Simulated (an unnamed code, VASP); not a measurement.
## CuSiO3: VASP beside the unnamed code

Wanted: the spread between two codes on one cell, functional and k mesh.

Program: the unnamed code. Level of theory: plane waves, with VASP 6.6.1 beside it; single point at PBE, DFT+U. Results are calculated unless marked as measured.

### 1. Starting point

It takes space group Pmma (No. 51, orthorhombic). Conventional cell: a = 8.958 Å, b = 2.860 Å, c = 4.918 Å, α = 90.00°, β = 90.00°, γ = 90.00°. Nearest to Si lie 4 O at 1.64 to 1.67 Å. Cu has 4 O at 1.93 Å nearest. O has 1 Si at 1.64 Å and 2 Cu at 1.93 Å nearest. O has 2 Si at 1.67 Å nearest. Farther neighbours and most contacts between anions are not listed.

As a file:

```cif
data_structure
_symmetry_space_group_name_H-M 'P 1'
_symmetry_Int_Tables_number 1
_cell_length_a 8.9581
_cell_length_b 2.8603
_cell_length_c 4.9182
_cell_angle_alpha 90.000
_cell_angle_beta 90.000
_cell_angle_gamma 90.000
_cell_volume 126.02
loop_
_atom_site_label
_atom_site_type_symbol
_atom_site_fract_x
_atom_site_fract_y
_atom_site_fract_z
_atom_site_occupancy
Si1 Si 0.75000 0.50000 0.87786 1
Si2 Si 0.25000 0.50000 0.12214 1
Cu3 Cu 0.50000 0.00000 0.50000 1
Cu4 Cu 0.00000 0.00000 0.50000 1
O5 O 0.59725 0.50000 0.69566 1
O6 O 0.40275 0.50000 0.30434 1
O7 O 0.90275 0.50000 0.69566 1
O8 O 0.09725 0.50000 0.30434 1
O9 O 0.25000 0.00000 0.94523 1
O10 O 0.75000 0.00000 0.05477 1
```

### 2. VASP: single point, PBE, DFT+U

With cell and atoms fixed, the geometry can't cause a difference; cores, projectors, grids and the points listed under the comparison can.

Lines of VASP's logs that name or quote its potential files are left out.

INCAR reads:

```
SYSTEM = CuSiO3
PREC = Normal
ENCUT = 480
EDIFF = 1E-06
NELM = 150
ISMEAR = -1
SIGMA = 0.02
LREAL = .FALSE.
ALGO = Normal
GGA = PE
NBANDS = 43
ISPIN = 2
MAGMOM = 0 0 1 1 0 0 0 0 0 0
LDAU = .TRUE.
LDAUTYPE = 2
LDAUL = -1 2 -1
LDAUU = 0 6 0
LDAUJ = 0 0 0
LDAUPRINT = 1
LASPH = .TRUE.
LMAXMIX = 4
LORBIT = 11
LWAVE = .FALSE.
LCHARG = .TRUE.
KPAR = 4
AMIX = 0.2
BMIX = 1E-04
AMIX_MAG = 0.8
BMIX_MAG = 1E-04
```

POSCAR reads:

```
CuSiO3
1.0
    8.9581390000      0.0000000000      0.0000000000
    0.0000000000      2.8602530000      0.0000000000
    0.0000000000      0.0000000000      4.9182360000
Si Cu O
2 2 6
Direct
    0.7500000000      0.5000000000      0.8778590000
    0.2500000000      0.5000000000      0.1221410000
    0.5000000000      0.0000000000      0.5000000000
    0.0000000000      0.0000000000      0.5000000000
    0.5972540000      0.5000000000      0.6956570000
    0.4027460000      0.5000000000      0.3043430000
    0.9027460000      0.5000000000      0.6956570000
    0.0972540000      0.5000000000      0.3043430000
    0.2500000000      0.0000000000      0.9452320000
    0.7500000000      0.0000000000      0.0547680000
```

KPOINTS reads:

```
Automatic mesh
0
Gamma
4 10 6
0 0 0
```

Potentials, in the order of the species: Si, Cu and O (PBE family, release 64).

Command:

```sh
$ mpirun -np 4 vasp_std
```

Numbers of over 12 decimals in the logs are rounded to 6 here.

The program printed:

```text
[banner, memory and clock lines left out]
running    4 mpi-ranks, on    1 nodes
 distrk:  each k-point on    1 cores,    4 groups
 distr:  one band on    1 cores,    1 groups

 POSCAR found type information on POSCAR SiCuO
 POSCAR found :  3 types and      10 ions
 LDA part: xc-table for (Slater+PW92), standard interpolation
 POSCAR, INCAR and KPOINTS ok, starting setup
 FFT: planning ... GRIDC
 FFT: planning ... GRID_SOFT
 FFT: planning ... GRID
 WAVECAR not read
 entering main loop
       N       E                     dE             d eps       ncg     rms          rms(c)
DAV:   1     0.788869698564E+03    0.78887E+03   -0.29214E+04 12400   0.173E+03
DAV:   2     0.625864494286E+02   -0.72628E+03   -0.66310E+03 13703   0.455E+02
DAV:   3    -0.645788317599E+02   -0.12717E+03   -0.12267E+03 14000   0.211E+02
DAV:   4    -0.726883757548E+02   -0.81095E+01   -0.79982E+01 17640   0.560E+01
DAV:   5    -0.729503615200E+02   -0.26199E+00   -0.26135E+00 16904   0.925E+00    0.248E+01
DAV:   6    -0.650250405362E+02    0.79253E+01   -0.18449E+01 19114   0.640E+01    0.140E+01
DAV:   7    -0.635030570909E+02    0.15220E+01   -0.12870E+01 20781   0.660E+01    0.706E+00
DAV:   8    -0.636422140403E+02   -0.13916E+00   -0.27347E+00 18921   0.394E+01    0.446E+00
DAV:   9    -0.637354119116E+02   -0.93198E-01   -0.23443E-01 19936   0.943E+00    0.227E+00
DAV:  10    -0.637519909629E+02   -0.16579E-01   -0.19710E-01 19312   0.172E+01    0.798E-01
DAV:  11    -0.637579526673E+02   -0.59617E-02   -0.75256E-02 18350   0.298E+00    0.405E-01
DAV:  12    -0.637587651668E+02   -0.81250E-03   -0.85948E-03 21536   0.174E+00    0.253E-01
DAV:  13    -0.637590405650E+02   -0.27540E-03   -0.37737E-03 20552   0.808E-01    0.118E-01
DAV:  14    -0.637591760009E+02   -0.13544E-03   -0.40307E-04 19624   0.377E-01    0.542E-02
DAV:  15    -0.637591975796E+02   -0.21579E-04   -0.13938E-04 19216   0.122E-01    0.230E-02
DAV:  16    -0.637591889271E+02    0.86524E-05   -0.59576E-05 19032   0.734E-02    0.120E-02
DAV:  17    -0.637591931827E+02   -0.42556E-05   -0.12332E-05 18032   0.332E-02    0.453E-03
DAV:  18    -0.637591935711E+02   -0.38838E-06   -0.26703E-07  7551   0.119E-02
   1 F= -.63759194E+02 E0= -.63759194E+02  d E =-.440723E-12  mag=     2.0000
```

From OUTCAR (step 2):

```text
ion  position               nearest neighbor table
   1  0.750  0.500  0.878-   5 1.64   7 1.64  10 1.67  10 1.67
   2  0.250  0.500  0.122-   6 1.64   8 1.64   9 1.67   9 1.67
   3  0.500  0.000  0.500-   5 1.93   6 1.93   5 1.93   6 1.93
   4  0.000  0.000  0.500-   7 1.93   8 1.93   7 1.93   8 1.93
   5  0.597  0.500  0.696-   1 1.64   3 1.93   3 1.93
   6  0.403  0.500  0.304-   2 1.64   3 1.93   3 1.93
   7  0.903  0.500  0.696-   1 1.64   4 1.93   4 1.93
   8  0.097  0.500  0.304-   2 1.64   4 1.93   4 1.93
   9  0.250  0.000  0.945-   2 1.67   2 1.67
  10  0.750  0.000  0.055-   1 1.67   1 1.67

  LATTYP: Found a simple orthorhombic cell.
 ALAT       =     2.8602530000
 B/A-ratio  =     1.7195108265
 C/A-ratio  =     3.1319393774

 Subroutine GETGRP returns: Found  8 space group operations
 (whereof  4 operations were pure point group operations)

The static configuration has the point symmetry C_2h.
 The point group associated with its full space group is D_2h.

 Found     72 irreducible k-points:

   k-points           NKPTS =     72   k-points in BZ     NKDIM =     72   number of bands    NBANDS=     43

   dimension x,y,z NGX =    48 NGY =   16 NGZ =   28
   dimension x,y,z NGXF=    96 NGYF=   32 NGZF=   56

   ENCUT  =  480.0 eV  35.28 Ry    5.94 a.u.  16.00  5.11  8.79*2*pi/ulx,y,z

   NELECT =      66.0000    total number of electrons

 k-points in reciprocal lattice and weights: Automatic mesh
   0.00000000  0.00000000  0.00000000       0.004
   0.25000000  0.00000000  0.00000000       0.008
   0.50000000  0.00000000  0.00000000       0.004
   0.00000000  0.10000000  0.00000000       0.008
   0.25000000  0.10000000  0.00000000       0.017
   0.50000000  0.10000000  0.00000000       0.008
   0.00000000  0.20000000  0.00000000       0.008
   0.25000000  0.20000000  0.00000000       0.017
   0.50000000  0.20000000  0.00000000       0.008
[...]
o =  0.9821  v =  0.0000  0.0000 -0.5616  0.4699 -0.6810  0.0000  0.0000  0.0000  0.0000  0.0000      0.0000  0.0000  0.0000  0.0000  0.0000  0.0000  0.0000  0.0000  0.0000  0.0000
  o =  1.0380  v = -0.6822  0.7312  0.0000  0.0000  0.0000  0.0000  0.0000  0.0000  0.0000  0.0000      0.0000  0.0000  0.0000  0.0000  0.0000  0.0000  0.0000  0.0000  0.0000  0.0000

 average (electrostatic) potential at core
       1 -86.3846       2 -86.3846       3 -67.9180       4 -67.9180       5 -71.8261
       6 -71.8261       7 -71.8261       8 -71.8261       9 -72.4876      10 -72.4876

 E-fermi :   2.8062

 spin component 1
 k-point     1 :       0.0000    0.0000    0.0000
  band No.  band energies     occupation
    ...
     30       0.6101      1.00000
     31       0.6138      1.00000
     32       1.6052      1.00000
     33       2.0937      1.00000
     34       2.3265      1.00000
     35       5.8900      0.00000
     36       7.5862      0.00000
     37       8.9730      0.00000
     38       9.2288      0.00000
     39       9.3283      0.00000
    ...

 k-point     2 :       0.2500    0.0000    0.0000
  band No.  band energies     occupation
    ...
     30       0.5911      1.00000
     31       0.8365      1.00000
     32       1.4937      1.00000
     33       2.1302      1.00000
     34       2.2945      1.00000
     35       6.1195      0.00000
     36       7.3290      0.00000
     37       8.7120      0.00000
     38       9.1067      0.00000
     39       9.9209      0.00000
    ...

 k-point     3 :       0.5000    0.0000    0.0000
  band No.  band energies     occupation
    ...
     30       0.5407      1.00000
     31       1.2028      1.00000
     32       1.2028      1.00000
     33       2.2147      1.00000
     34       2.2147      1.00000
     35       6.6952      0.00000
     36       6.6952      0.00000
     37       8.8410      0.00000
     38       8.8410      0.00000
     39      10.4598      0.00000
    ...

 k-point     4 :       0.0000    0.1000    0.0000
  band No.  band energies     occupation
    ...
     30       0.5817      1.00000
     31       0.6944      1.00000
     32       1.5927      1.00000
     33       1.8464      1.00000
     34       2.1419      1.00000
     35       6.3268      0.00000
     36       7.9360      0.00000
     37       9.0845      0.00000
     38       9.5574      0.00000
     39       9.6117      0.00000
    ...

 k-point     5 :       0.2500    0.1000    0.0000
  band No.  band energies     occupation
    ...
     30       0.5587      1.00000
     31       0.8782      1.00000
     32       1.4697      1.00000
     33       1.9029      1.00000
     34       2.0998      1.00000
     35       6.5358      0.00000
     36       7.6732      0.00000
     37       8.9547      0.00000
     38       9.4678      0.00000
     39      10.0054      0.00000
    ...

 k-point     6 :       0.5000    0.1000    0.0000
  band No.  band energies     occupation
    ...
     30       0.4967      1.00000
     31       1.1958      1.00000
     32       1.1958      1.00000
     33       2.0037      1.00000
     34       2.0037      1.00000
     35       7.0678      0.00000
     36       7.0678      0.00000
     37       9.1546      0.00000
     38       9.1546      0.00000
     39      10.4694      0.00000
    ...

  Total       -0.8415751     -1.1814064     -0.5091506      0.0000000      0.0000000     -0.0000000
  in kB      -10.6997057    -15.0202894     -6.4732924      0.0000000      0.0000000     -0.0000000
  external PRESSURE =     -10.7310959 kB  Pullay stress =       0.0000000 kB

  energy-cutoff  :      480.00
  volume of cell :      126.02
      direct lattice vectors                 reciprocal lattice vectors
     8.958139000  0.000000000  0.000000000     0.111630329  0.000000000  0.000000000
     0.000000000  2.860253000  0.000000000     0.000000000  0.349619422  0.000000000
     0.000000000  0.000000000  4.918236000     0.000000000  0.000000000  0.203324932

 POSITION                                       TOTAL-FORCE (eV/Angst)
 -----------------------------------------------------------------------------------
      6.71860      1.43013      4.31752        -0.000000      0.000000     -0.137395
      2.23953      1.43013      0.60072        -0.000000     -0.000000      0.137395
      4.47907      0.00000      2.45912        -0.000000      0.000000      0.000000
      0.00000      0.00000      2.45912        -0.000000      0.000000      0.000000
      5.35028      1.43013      3.42141        -0.032055     -0.000000     -0.154700
      3.60785      1.43013      1.49683         0.032055      0.000000      0.154700
      8.08692      1.43013      3.42141         0.032055     -0.000000     -0.154700
      0.87121      1.43013      1.49683        -0.032055      0.000000      0.154700
      2.23953      0.00000      4.64887        -0.000000      0.000000     -0.139443
      6.71860      0.00000      0.26936         0.000000      0.000000      0.139443
 -----------------------------------------------------------------------------------
    total drift:                                0.000000     -0.000000     -0.000000

  FREE ENERGIE OF THE ION-ELECTRON SYSTEM (eV)
  ---------------------------------------------------
  free  energy   TOTEN  =       -63.7591935711 eV

  energy  without entropy=      -63.7591935711  energy(sigma->0) =      -63.75919357

 total charge
# of ion       s       p       d       tot
------------------------------------------
    1        0.652   0.959   0.000   1.611
    2        0.652   0.959   0.000   1.611
    3        0.358   0.390   9.123   9.870
    4        0.358   0.390   9.123   9.870
    5        1.553   3.581   0.000   5.134
    6        1.553   3.581   0.000   5.134
    7        1.553   3.581   0.000   5.134
    8        1.553   3.581   0.000   5.134
    9        1.557   3.614   0.000   5.171
   10        1.557   3.614   0.000   5.171
--------------------------------------------------
tot         11.344  24.248  18.245  53.837

 magnetization (x)
# of ion       s       p       d       tot
------------------------------------------
    1        0.002   0.007   0.000   0.009
    2        0.002   0.007   0.000   0.009
    3       -0.003  -0.001   0.753   0.750
    4       -0.003  -0.001   0.753   0.750
    5        0.011   0.089   0.000   0.100
    6        0.011   0.089   0.000   0.100
    7        0.011   0.089   0.000   0.100
    8        0.011   0.089   0.000   0.100
    9        0.000   0.013   0.000   0.014
   10        0.000   0.013   0.000   0.014
--------------------------------------------------
tot          0.042   0.394   1.507   1.943

[... 6 further parts left out ...]
```

The run ends at a pressure of -1.07 GPa, with forces up to 0.16 eV/Å.

[end of part 1 of 2]

[Lines on the potential files, build, host, timing and source positions are cut from VASP's logs without a mark.]

[Logs are printed without paths, hosts, clocks, repeated set-up lines and the standing remarks that a program may print on its own settings, such as how far it seeks lower states.]

[Hosts, paths, dates, database ids (printed as entryN), source tags and the programs' standing remarks are cut or masked in the printed files.]
